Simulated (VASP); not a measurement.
# BAs, electron localisation function: which settings are enough?

BAs, F-43m (no. 216), 2 atoms in the cell. R2SCAN, electron localisation function; PAW potentials As, B (PBE set). VASP 6.6.1.

Wanted: ELF midway between neighbours within 0.01; largest ELF farther than 0.7 Å from a nucleus within 0.02.

ELF midway between neighbours: taken midway between the nearest atoms of each pair of elements, bonded or not: As-B (2.07 Å), As-As (3.38 Å), B-B (3.38 Å). Largest ELF farther than 0.7 Å from a nucleus: the largest value farther than 0.7 Å from every nucleus, which can lie in a semicore shell.

POSCAR:
```
BAs
1.0
    0.0000000000      2.3885000000      2.3885000000
    2.3885000000      0.0000000000      2.3885000000
    2.3885000000      2.3885000000      0.0000000000
As B
1 1
Direct
    0.7500000000      0.7500000000      0.7500000000
    0.0000000000      0.0000000000      0.0000000000
```

The series start from Cutoff ENCUT (eV): 500; k mesh: 7 × 7 × 7; PREC: Accurate; SCF threshold EDIFF (eV): 1e-6; LREAL: no. Each series keeps the choices made before it, and each single choice may use up half of a tolerance.

## Cutoff ENCUT (eV)

| Cutoff ENCUT (eV) | ELF midway between neighbours, largest deviation | Largest ELF farther than 0.7 Å from a nucleus | SCF iterations | Time (s) |
|---|---|---|---|---|
| 250 | 0.015 | 0.937 | 17 | 6.0 |
| 300 | 0.009 | 0.936 | 18 | 7.8 |
| 350 | 0.012 | 0.938 | 17 | 7.3 |
| 400 | 0.007 | 0.938 | 17 | 7.7 |
| 500 | 0.005 | 0.936 | 17 | 11 |
| 600 | 0.006 | 0.936 | 17 | 12 |
| 750 (reference) | 0.000 | 0.936 | 18 | 15 |

Chosen: 750; the next looser run is off by more than half of the tolerance, so convergence isn't shown beyond this value.

## k mesh

| k mesh | ELF midway between neighbours, largest deviation | Largest ELF farther than 0.7 Å from a nucleus | SCF iterations | Time (s) |
|---|---|---|---|---|
| 3 × 3 × 3 | 0.011 | 0.948 | 15 | 6.0 |
| 4 × 4 × 4 | 0.004 | 0.941 | 15 | 7.8 |
| 6 × 6 × 6 | 0.001 | 0.937 | 16 | 12 |
| 7 × 7 × 7 | 0.000 | 0.936 | 18 | 15 |
| 9 × 9 × 9 | 0.000 | 0.936 | 16 | 20 |
| 11 × 11 × 11 | 0.000 | 0.936 | 16 | 28 |
| 14 × 14 × 14 (reference) | 0.000 | 0.936 | 16 | 48 |

Chosen: 4 × 4 × 4, the loosest value from which every tighter one stays within half of the tolerance.

## PREC

| PREC | ELF midway between neighbours, largest deviation | Largest ELF farther than 0.7 Å from a nucleus | SCF iterations | Time (s) |
|---|---|---|---|---|
| Normal | 0.008 | 0.942 | 15 | 5.0 |
| Accurate (reference) | 0.000 | 0.941 | 15 | 7.8 |

Chosen: Accurate; the one before it in the list is off by more than half of the tolerance.

## SCF threshold EDIFF (eV)

| SCF threshold EDIFF (eV) | ELF midway between neighbours, largest deviation | Largest ELF farther than 0.7 Å from a nucleus | SCF iterations | Time (s) |
|---|---|---|---|---|
| 0.001 | 0.000 | 0.941 | 13 | 6.5 |
| 0.0001 | 0.000 | 0.941 | 13 | 6.6 |
| 1e-5 | 0.000 | 0.941 | 15 | 7.6 |
| 1e-6 | 0.000 | 0.941 | 15 | 7.8 |
| 1e-7 (reference) | 0.000 | 0.941 | 19 | 9.3 |

Chosen: 0.001.

## LREAL

| LREAL | ELF midway between neighbours, largest deviation | Largest ELF farther than 0.7 Å from a nucleus | SCF iterations | Time (s) |
|---|---|---|---|---|
| no | 0.000 | 0.941 | 13 | 6.5 |
| Auto | 0.000 | 0.941 | 13 | 6.9 |

Chosen: no; no other choice that stays within half of the tolerance saves 30 % of the time.

## All choices together

| Input | ELF midway between neighbours, largest deviation | Largest ELF farther than 0.7 Å from a nucleus | Time (s) |
|---|---|---|---|
| program defaults, k points 0.5 per Å apart (naive) | 0.012 | 0.940 | 1.4 |
| chosen settings | 0.004 | 0.941 | 6.5 |
| reference settings throughout | 0.000 | 0.936 | 56 |

The chosen settings stay within the tolerance of the reference run, but the reference itself isn't shown to be converged in: Cutoff ENCUT (eV).

Values of the reference run: ELF midway between neighbours: 0.9352, 0.4333, 0.5452.

## The input

INCAR:
```
SYSTEM = BAs
PREC     = Accurate       ! precision mode
ENCUT    = 750            ! plane-wave cutoff, eV
EDIFF    = 0.001          ! SCF threshold, eV
ISMEAR   = 0              ! smearing method
SIGMA    = 0.02           ! smearing width, eV
LASPH    = .TRUE.         ! aspherical terms in the spheres
LREAL    = .FALSE.        ! projectors in reciprocal space
ALGO     = Normal         ! electronic algorithm
NELM     = 120            ! most SCF steps
LWAVE    = .FALSE.        ! write WAVECAR
LCHARG   = .FALSE.        ! write CHGCAR
NBANDS   = 11             ! bands
METAGGA  = R2SCAN         ! meta-GGA
LMIXTAU  = .TRUE.       
LELF     = .TRUE.         ! ELF
NPAR     = 1             
```

KPOINTS:
```
Automatic mesh
0
Gamma
  4 4 4
  0 0 0
```

Commands:
```
cat potpaw_PBE.64/As/POTCAR potpaw_PBE.64/B/POTCAR > POTCAR
mpirun -np 2 vasp_std > vasp.out
```

The chosen input took VASP 6.6.1 6.5 s on 2 cores (Intel Xeon 6975P-C (Granite Rapids)), a shared host.

## An input that fails: ELF asked with k-point parallelism

VASP's message: ELF: KPAR>1 not implemented, sorry.

Changes against the starting input:
```
+ KPAR = 2
```
